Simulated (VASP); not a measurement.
Crystal: GaSn3.

```
CELL_PARAMETERS angstrom
-2.27240 2.27240 4.91073
2.27240 -2.27240 4.91073
2.27240 2.27240 -4.91073
ATOMIC_POSITIONS crystal
Sn 0.50000 0.50000 0.00000
Sn 0.25000 0.75000 0.50000
Sn 0.75000 0.25000 0.50000
Ga 0.00000 0.00000 0.00000
```

The cell comes from a database or a generator and needn't be the stable form of this composition.

```yaml
Program: VASP 6.6.1
Task: relaxation of cell and atoms
Functional: PBE
Potentials_or_basis: VASP PAW PBE potentials, release 64 (Sn_d, Ga_d)
Cutoff: 600 eV
k_mesh: 6 × 6 × 6
Occupations: fermi-dirac, width 0.05 eV
Spin: no spin polarisation
```

At the start: pressure 1.6 GPa; volume 25.36 Å³/atom.

**Question.** How do energy, volume and symmetry change on relaxing?

**Answer.** Over 8 steps the energy falls by 9.6 meV/atom and the volume is 26.13 Å³/atom (+3.0 %); space group I4/mmm (No. 139, to 0.05 Å).

Step by step:
| step | energy change (eV) | largest force (eV/Å) | pressure (GPa) | volume (Å³) |
| --- | --- | --- | --- | --- |
| 1 | 0.0000 | 0.0000 | 1.57 | 101.43 |
| 2 | -0.0216 | 0.0000 | -0.22 | 105.13 |
| 3 | -0.0216 | 0.0000 | -0.24 | 105.23 |
| 4 | -0.0285 | 0.0000 | -0.27 | 105.20 |
| 5 | -0.0379 | 0.0000 | -0.24 | 105.05 |
| 6 | -0.0381 | 0.0000 | -0.22 | 105.03 |
| 7 | -0.0382 | 0.0000 | 0.20 | 104.09 |
| 8 | -0.0385 | 0.0000 | -0.02 | 104.51 |

Final structure:
```xyz
4
Lattice="-2.2465 2.2465 5.1771 2.2465 -2.2465 5.1771 2.2465 2.2465 -5.1771" Properties=species:S:1:pos:R:3 pbc="T T T"
Sn    2.2465    2.2465    0.0000
Sn    2.2465    0.0000    2.5886
Sn    0.0000    2.2465    2.5886
Ga    2.2465    2.2465    5.1771
```

The PBE cell relaxation behind this (4 atoms in its input) took 29 min (wall time) on one MPI rank of Intel Xeon Platinum 8375C (Ice Lake). Command: `mpirun -np 1 vasp_std > vasp.out`. The host was shared, so the time is rough.
